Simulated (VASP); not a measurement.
# ZrTaC2 (R-3m) in VASP: further runs

ZrTaC2 is run at these levels: PBEsol; tasks: single point.

Program: VASP 6.6.1. These are calculated values, not measurements. Logs are shortened: lines on timing, memory, paths and dates and some standing lists are left out, and cuts for length are marked.

## 1. The cell of the first run

The structure is trigonal, space group R-3m (No. 166). Conventional cell: a = 3.167 Å, b = 3.167 Å, c = 15.594 Å, α = 90.00°, β = 90.00°, γ = 120.00°. Within 3.0 Å of Zr (site symmetry -3m) lie 6 C at 2.29 Å. Ta (site symmetry -3m) has 6 C at 2.20 Å within 2.9 Å. C (site symmetry 3m) has 3 Ta at 2.20 Å and 3 Zr at 2.29 Å within 2.9 Å.

## 2. Single point, PBEsol

INCAR

```
SYSTEM = ZrTaC2
ALGO     = Normal         ! electronic algorithm
EDIFF    = 1E-6           ! SCF threshold, eV
ENCUT    = 520            ! plane-wave cutoff, eV
GGA      = PS             ! functional
ISIF     = 2              ! what is computed and relaxed
ISMEAR   = 1              ! smearing method
LASPH    = .True.         ! aspherical terms in the spheres
LCHARG   = .False.        ! write CHGCAR
LREAL    = .False.        ! projectors in reciprocal space
LWAVE    = .False.        ! write WAVECAR
NBANDS   = 24             ! bands
NELM     = 80             ! most SCF steps
PREC     = Accurate       ! precision mode
SIGMA    = 0.1            ! smearing width, eV
```

KPOINTS

```
k-points
0
Gamma
  8 8 8
  0 0 0
```

POSCAR

```
ZrTaC2
1.0
    1.5832813999      0.9141079479      5.1981461595
   -1.5832813999      0.9141079479      5.1981461595
    0.0000000000     -1.8282158860      5.1981461595
Zr Ta C
1 1 2
Direct
    0.0000000000      0.0000000000      0.0000000000
    0.5000000000      0.5000000000      0.5000000000
    0.7547232300      0.7547232300      0.7547232300
    0.2452767700      0.2452767700      0.2452767700
```

Potentials or basis: VASP PAW PBE potentials, release 64 (Zr_sv, Ta_pv, C).

Launch:

```sh
$ cat potpaw_PBE.64/Zr_sv/POTCAR potpaw_PBE.64/Ta_pv/POTCAR potpaw_PBE.64/C/POTCAR > POTCAR
$ mpirun -np 1 vasp_std > vasp.out
```

OUTCAR:

```text
SYSTEM = ZrTaC2
   EDIFF = 1E-6
   ENCUT = 520
   GGA = PS
   ISIF = 2
   ISMEAR = 1
   LASPH = .True.
   LREAL = .False.
   NELM = 80
   PREC = Accurate

 ion  position               nearest neighbor table
   1  0.000  0.000  0.000-   3 2.29   3 2.29   4 2.29   4 2.29   3 2.29   4 2.29   2 3.18   2 3.18
                             2 3.18   2 3.18   2 3.18   2 3.18
   2  0.500  0.500  0.500-   4 2.20   4 2.20   3 2.20   3 2.20   4 2.20   3 2.20   1 3.18   1 3.18
                             1 3.18   1 3.18   1 3.18   1 3.18
   3  0.755  0.755  0.755-   2 2.20   2 2.20   2 2.20   1 2.29   1 2.29   1 2.29
   4  0.245  0.245  0.245-   2 2.20   2 2.20   2 2.20   1 2.29   1 2.29   1 2.29

  LATTYP: Found a trigonal (rhomboedric) cell.
 ALAT       =     5.5102719377
 COS(alpha) =     0.8348798204

  Lattice vectors:

 A1 = (   1.5832813999,   0.9141079479,   5.1981461595)
 A2 = (  -1.5832813999,   0.9141079479,   5.1981461595)
 A3 = (   0.0000000000,  -1.8282158860,   5.1981461595)

Analysis of symmetry for initial positions (statically):
=====================================================================
 Subroutine PRICEL returns:
 Original cell was already a primitive cell.

 Routine SETGRP: Setting up the symmetry group for a
 trigonal (rhombohedral) supercell.

 Subroutine GETGRP returns: Found 12 space group operations
 (whereof 12 operations were pure point group operations)
 out of a pool of 12 trial point group operations.

The static configuration has the point symmetry D_3d.

Analysis of symmetry for dynamics (positions and initial velocities):
=====================================================================
 Subroutine PRICEL returns:
 Original cell was already a primitive cell.

 Routine SETGRP: Setting up the symmetry group for a
 trigonal (rhombohedral) supercell.

 Subroutine GETGRP returns: Found 12 space group operations
 (whereof 12 operations were pure point group operations)
 out of a pool of 12 trial point group operations.

The dynamic configuration has the point symmetry D_3d.

 Subroutine INISYM returns: Found 12 space group operations
 (whereof 12 operations are pure point group operations),
 and found     1 'primitive' translations

----------------------------------------------------------------------------------------

                                     Primitive cell

  volume of cell :      45.1394

  direct lattice vectors                    reciprocal lattice vectors
     1.583281400  0.914107948  5.198146160     0.315799832  0.182327118  0.064125425
    -1.583281400  0.914107948  5.198146160    -0.315799832  0.182327118  0.064125425
     0.000000000 -1.828215886  5.198146160     0.000000000 -0.364654235  0.064125426

  length of vectors
     5.510271938  5.510271938  5.510271937     0.370249621  0.370249621  0.370249620

  position of ions in fractional coordinates (direct lattice)
     0.000000000  0.000000000  0.000000000
     0.500000000  0.500000000  0.500000000
     0.754723230  0.754723230  0.754723230
     0.245276770  0.245276770  0.245276770

  ion indices of the primitive-cell ions
   primitive index   ion index
                 1           1
                 2           2
                 3           3
                 4           4

----------------------------------------------------------------------------------------

 KPOINTS: k-points

Automatic generation of k-mesh.
 Grid dimensions read from file:
 generate k-points for:    8    8    8

 Generating k-lattice:

  Cartesian coordinates                     Fractional coordinates (reciprocal lattice)
     0.039474979  0.022790890  0.008015678     0.125000000 -0.000000000 -0.000000000
    -0.039474979  0.022790890  0.008015678    -0.000000000  0.125000000 -0.000000000
     0.000000000 -0.045581779  0.008015678     0.000000000  0.000000000  0.125000000

  Length of vectors
     0.046281203  0.046281203  0.046281203

  Shift w.r.t. Gamma in fractional coordinates (k-lattice)
     0.000000000  0.000000000  0.000000000

 Subroutine IBZKPT returns following result:
 ===========================================

 Found     65 irreducible k-points:

 Following reciprocal coordinates:
            Coordinates               Weight
  0.000000  0.000000  0.000000      1.000000
  0.125000 -0.000000  0.000000      6.000000
  0.250000 -0.000000  0.000000      6.000000
  0.375000 -0.000000  0.000000      6.000000
  0.500000 -0.000000  0.000000      3.000000
  0.125000  0.125000  0.000000      6.000000
[... 16 lines left out ...]
  0.250000  0.125000  0.125000      6.000000
  0.375000  0.125000  0.125000      6.000000
 [... further k-points ...]
   k-points           NKPTS =     65   k-points in BZ     NKDIM =     65   number of bands    NBANDS=     24
   number of dos      NEDOS =    301   number of ions     NIONS =      4
   total plane-waves  NPLWV =  74088
   dimension x,y,z NGX =    42 NGY =   42 NGZ =   42
   dimension x,y,z NGXF=    84 NGYF=   84 NGZF=   84
   ions per type =               1   1   2
   NGX,Y,Z   is equivalent  to a cutoff of  12.67, 12.67, 12.67 a.u.
   NGXF,Y,Z  is equivalent  to a cutoff of  25.34, 25.34, 25.34 a.u.
 SYSTEM =  ZrTaC2
   PREC   = accura    normal or accurate (medium, high low for compatibility)
   ISTART =      0    job   : 0-new  1-cont  2-samecut
   ICHARG =      2    charge: 1-file 2-atom 10-const
   ISPIN  =      1    spin polarized calculation?
   LNONCOLLINEAR =      F non collinear calculations
   LSORBIT =      F    spin-orbit coupling
   LASPH  =      T    aspherical Exc in radial PAW
   ENCUT  =  520.0 eV  38.22 Ry    6.18 a.u.  10.25 10.25 10.25*2*pi/ulx,y,z
   NELM   =     80;   NELMIN=  2; NELMDL= -5     # of ELM steps
   EDIFF  = 0.1E-05   stopping-criterion for ELM
   LREAL  =      F    real-space projection
   EDIFFG = 0.1E-04   stopping-criterion for IOM
   NSW    =      0    number of steps for IOM
   IBRION =     -1    ionic relax: 0-MD 1-quasi-New 2-CG
   NFREE  =      0    steps in history (QN), initial steepest desc. (CG)
   ISIF   =      2    stress and relaxation
   ISYM   =      2    0-nonsym 1-usesym 2-fastsym
   POTIM  = 0.5000    time-step for ionic-motion
   TEBEG  =    0.0;   TEEND  =   0.0 temperature during run
   PSTRESS=    0.0 pullay stress
   NELECT =      31.0000    total number of electrons
   NUPDOWN=      -1.0000    fix difference up-down
   EMIN   =  10.00;   EMAX   =-10.00  energy-range for DOS
   EFERMI =   0.00;   METHOD = LEGACY
   ISMEAR =     1;   SIGMA  =   0.10  broadening in eV -4-tet -1-fermi 0-gaus
   EFERMI_NEDOS =   21; number of points for ismear=-14 and -15
   IALGO  =     38    algorithm
   IMIX   =      4    mixing-type and parameters
     AMIX     =   0.40;   BMIX     =  1.00
     AMIX_MAG =   1.60;   BMIX_MAG =  1.00
  volume/ion in A,a.u.               =      11.28        76.15
  Fermi-wavevector in a.u.,A,eV,Ry     =   1.444365  2.729454 28.384341  2.086190
  Thomas-Fermi vector in A             =   2.562668
   LORBIT       =      0    0 simple, 1 ext, 2 COOP (PROOUT), +10 PAW based schemes
   GGA     = PS    functional components
   LHFCALC =     F    Hartree Fock is set to
   AEXX    =    0.0000 exact exchange contribution
   IVDW    =     0    specifies the selected vdW correction
   LEPSILON=     F    determine dielectric tensor
   LRPA    =     F    only Hartree local field effects (RPA)
 non-spin polarized calculation
 Methfessel and Paxton  Order N= 1 SIGMA  =   0.10
  energy-cutoff  :      520.00
  volume of cell :       45.14
 maximum number of plane-waves:      1234
 NGX is ok and might be reduce to    42
   NGX = 21   NGY = 21   NGZ = 21

 number of electron      31.0000001 magnetization

 Free energy of the ion-electron system (eV)
  ---------------------------------------------------
  ext. energy  EPLUGINS =         0.00000000
  ---------------------------------------------------
  free energy    TOTEN  =       -44.22290603 eV

  energy without entropy =      -44.22233745  energy(sigma->0) =      -44.22271651

 E-fermi :   9.8585     XC(G=0): -13.0986

 val. band max:        9.8449797688   @ k =  -0.3750   0.2500   0.1250
 cond. band min:       9.9001033655   @ k =   0.5000   0.5000   0.3750
 fundamental gap:      0.0551235967
 Fermi energy:         9.8585374651

 k-point     1 :       0.0000    0.0000    0.0000
  band No.  band energies     occupation
      1     -38.5426      2.00000
      2     -25.0836      2.00000
      3     -24.8037      2.00000
      4     -24.8037      2.00000
      5     -16.9041      2.00000
      6     -16.2593      2.00000
[... 16 lines left out ...]
     23      14.4343      0.00000
     24      15.8451      0.00000

 k-point     2 :       0.1250   -0.0000    0.0000
  band No.  band energies     occupation
      1     -38.5244      2.00000
      2     -25.0673      2.00000
      3     -24.8851      2.00000
      4     -24.8220      2.00000
      5     -16.8786      2.00000
      6     -16.4224      2.00000
[... 16 lines left out ...]
     23      14.0952      0.00000
     24      17.2843      0.00000

 k-point     3 :       0.2500   -0.0000    0.0000
  band No.  band energies     occupation
      1     -38.4801      2.00000
      2     -25.0773      2.00000
      3     -25.0273      2.00000
      4     -24.8660      2.00000
      5     -16.8212      2.00000
      6     -16.7924      2.00000
[... 16 lines left out ...]
     23      16.3572      0.00000
     24      17.0977      0.00000

 k-point     4 :       0.3750   -0.0000    0.0000
  band No.  band energies     occupation
      1     -38.4353      2.00000
      2     -25.2621      2.00000
      3     -24.9878      2.00000
      4     -24.9095      2.00000
      5     -17.1523      2.00000
      6     -16.7497      2.00000
[... 16 lines left out ...]
     23      17.0935      0.00000
     24      17.8128      0.00000

 k-point     5 :       0.5000   -0.0000    0.0000
  band No.  band energies     occupation
      1     -38.4165      2.00000
      2     -25.3370      2.00000
      3     -24.9713      2.00000
      4     -24.9274      2.00000
      5     -17.2931      2.00000
      6     -16.7222      2.00000
[... 16 lines left out ...]
     23      17.1263      0.00000
     24      18.1161      0.00000

 k-point     6 :       0.1250    0.1250    0.0000
  band No.  band energies     occupation
      1     -38.5244      2.00000
      2     -25.0666      2.00000
      3     -24.8852      2.00000
      4     -24.8221      2.00000
      5     -16.8812      2.00000
      6     -16.4221      2.00000
[... 16 lines left out ...]
     23      14.3765      0.00000
     24      17.1915      0.00000
[... 379 lines left out ...]
 k-point    21 :       0.5000    0.5000    0.0000
  band No.  band energies     occupation
      1     -38.4163      2.00000
      2     -25.3421      2.00000
      3     -24.9771      2.00000
      4     -24.9280      2.00000
      5     -17.2721      2.00000
      6     -16.6969      2.00000
[... 16 lines left out ...]
     23      15.8731      0.00000
     24      18.2273      0.00000

 k-point    22 :       0.1250    0.1250    0.1250
  band No.  band energies     occupation
      1     -38.5427      2.00000
      2     -25.0809      2.00000
      3     -24.8037      2.00000
      4     -24.8037      2.00000
      5     -16.9143      2.00000
      6     -16.2594      2.00000
[... 16 lines left out ...]
     23      13.7898      0.00000
     24      16.6043      0.00000

 k-point    23 :       0.2500    0.1250    0.1250
  band No.  band energies     occupation
      1     -38.5246      2.00000
      2     -25.0636      2.00000
      3     -24.8853      2.00000
      4     -24.8220      2.00000
      5     -16.8923      2.00000
      6     -16.4217      2.00000
[... 16 lines left out ...]
     23      14.5740      0.00000
     24      17.5379      0.00000

 k-point    24 :       0.3750    0.1250    0.1250
  band No.  band energies     occupation
      1     -38.4802      2.00000
      2     -25.0782      2.00000
      3     -25.0239      2.00000
      4     -24.8659      2.00000
      5     -16.8269      2.00000
      6     -16.7950      2.00000
[... 16 lines left out ...]
     23      16.1386      0.00000
     24      16.2743      0.00000

 [... further k-points ...]
[... 5 lines left out ...]
  --------------------------------------------------------------------------------------
  -------------------------------------------------------------------------------------
  Total        3.6094642      3.6094642      3.8582476     -0.0000000      0.0000000      0.0000000
  in kB      128.1144135    128.1144141    136.9447367     -0.0000000      0.0000001      0.0000000
  external PRESSURE =     131.0578547 kB  Pullay stress =       0.0000000 kB

 VOLUME and BASIS-vectors are now :
 -----------------------------------------------------------------------------
  energy-cutoff  :      520.00
  volume of cell :       45.14
      direct lattice vectors                 reciprocal lattice vectors
     1.583281400  0.914107948  5.198146160     0.315799832  0.182327118  0.064125425
    -1.583281400  0.914107948  5.198146160    -0.315799832  0.182327118  0.064125425
     0.000000000 -1.828215886  5.198146160     0.000000000 -0.364654235  0.064125426

 POSITION                                       TOTAL-FORCE (eV/Angst)
 -----------------------------------------------------------------------------------
      0.00000      0.00000      0.00000         0.000000      0.000000      0.000000
      0.00000      0.00000      7.79722        -0.000000      0.000000     -0.000000
      0.00000      0.00000     11.76948         0.000000     -0.000000     -0.171754
      0.00000      0.00000      3.82495         0.000000      0.000000      0.171754
 -----------------------------------------------------------------------------------
    total drift:                                0.000000      0.000000     -0.000000

  FREE ENERGIE OF THE ION-ELECTRON SYSTEM (eV)
  ---------------------------------------------------
  free  energy   TOTEN  =       -44.2229060311 eV

  energy  without entropy=      -44.2223374545  energy(sigma->0) =      -44.22271651
```

Wall time 2.6 min (1 thread of Intel Xeon Platinum 8488C (Sapphire Rapids), shared host); peak memory 0.29 GiB.

Results:

```yaml
Free_energy: -44.2229 eV
Pressure: 13.1 GPa
Largest_force: 0.172 eV/Å
```

Forces on the atoms (eV/Å):
```
Zr   0.000  0.000  0.000
Ta   0.000  0.000  0.000
C    0.000  0.000 -0.172
C    0.000  0.000  0.172
```

Stress tensor (GPa, compression positive):
```
12.81  0.00  0.00
 0.00 12.81  0.00
 0.00  0.00 13.69
```

Caveat: the PAW data sets were made with another functional, which shifts forces and pressure a little; spin-orbit coupling is left out, which moves the levels of the heavy elements.

## 3. Single point, PBEsol

This run uses another cell than the first one, of 11.52 Å³/atom, 1.021 times its volume.

INCAR

```
SYSTEM = ZrTaC2
PREC = Accurate
ENCUT = 520
EDIFF = 1E-6
ISMEAR = 1
SIGMA = 0.1
LREAL = .FALSE.
LASPH = .TRUE.
NELM = 80
ALGO = Normal
ISIF = 2
LWAVE = .FALSE.
LCHARG = .FALSE.
GGA = PS
NBANDS = 24
```

KPOINTS

```
regular mesh
0
G
  8 8 8
  0 0 0
```

POSCAR

```
ZrTaC2
1.0
    1.5944316363      0.9205455399      5.2347540288
   -1.5944316363      0.9205455399      5.2347540288
    0.0000000000     -1.8410910700      5.2347540288
Zr Ta C
1 1 2
Direct
    0.0000000000      0.0000000000      0.0000000000
    0.5000000000      0.5000000000      0.5000000000
    0.7547232300      0.7547232300      0.7547232300
    0.2452767700      0.2452767700      0.2452767700
```

Potentials or basis: VASP PAW PBE potentials, release 64 (Zr_sv, Ta_pv, C).

Launch:

```sh
$ cat potpaw_PBE.64/Zr_sv/POTCAR potpaw_PBE.64/Ta_pv/POTCAR potpaw_PBE.64/C/POTCAR > POTCAR
$ mpirun -np 1 vasp_std > vasp.out
```

Wall time 2.7 min (1 thread of Intel Xeon Platinum 8488C (Sapphire Rapids), shared host); peak memory 0.3 GiB.

The run converged. Its results:

- Free energy: -44.2808 eV
- Pressure: 6.2 GPa
- Largest force: 0.125 eV/Å

Forces in eV/Å, atoms in the order of the input:
```
Zr   0.000  0.000  0.000
Ta   0.000  0.000  0.000
C    0.000  0.000 -0.125
C    0.000  0.000  0.125
```

Stress tensor (GPa, compression positive):
```
5.93 0.00 0.00
0.00 5.93 0.00
0.00 0.00 6.71
```

Levels at points of the mesh, in eV from the Fermi level:
| k point | band 14 | band 15 | band 16 | band 17 | band 18 | band 19 |
| --- | --- | --- | --- | --- | --- | --- |
| (0.00, 0.00, 0.00) | -0.39 | -0.39 | 0.09 | 0.10 | 0.10 | 1.66 |
| (0.50, 0.00, 0.00) | -3.50 | -2.89 | 0.23 | 0.53 | 3.40 | 3.86 |
| (0.50, 0.50, 0.00) | -3.45 | -1.00 | -0.96 | 3.09 | 3.44 | 3.81 |
| (0.50, 0.50, 0.50) | -2.57 | -2.57 | 0.77 | 0.77 | 1.72 | 1.79 |

Caveat: the PAW data sets were made with another functional, which shifts forces and pressure a little; spin-orbit coupling is left out, which moves the levels of the heavy elements.
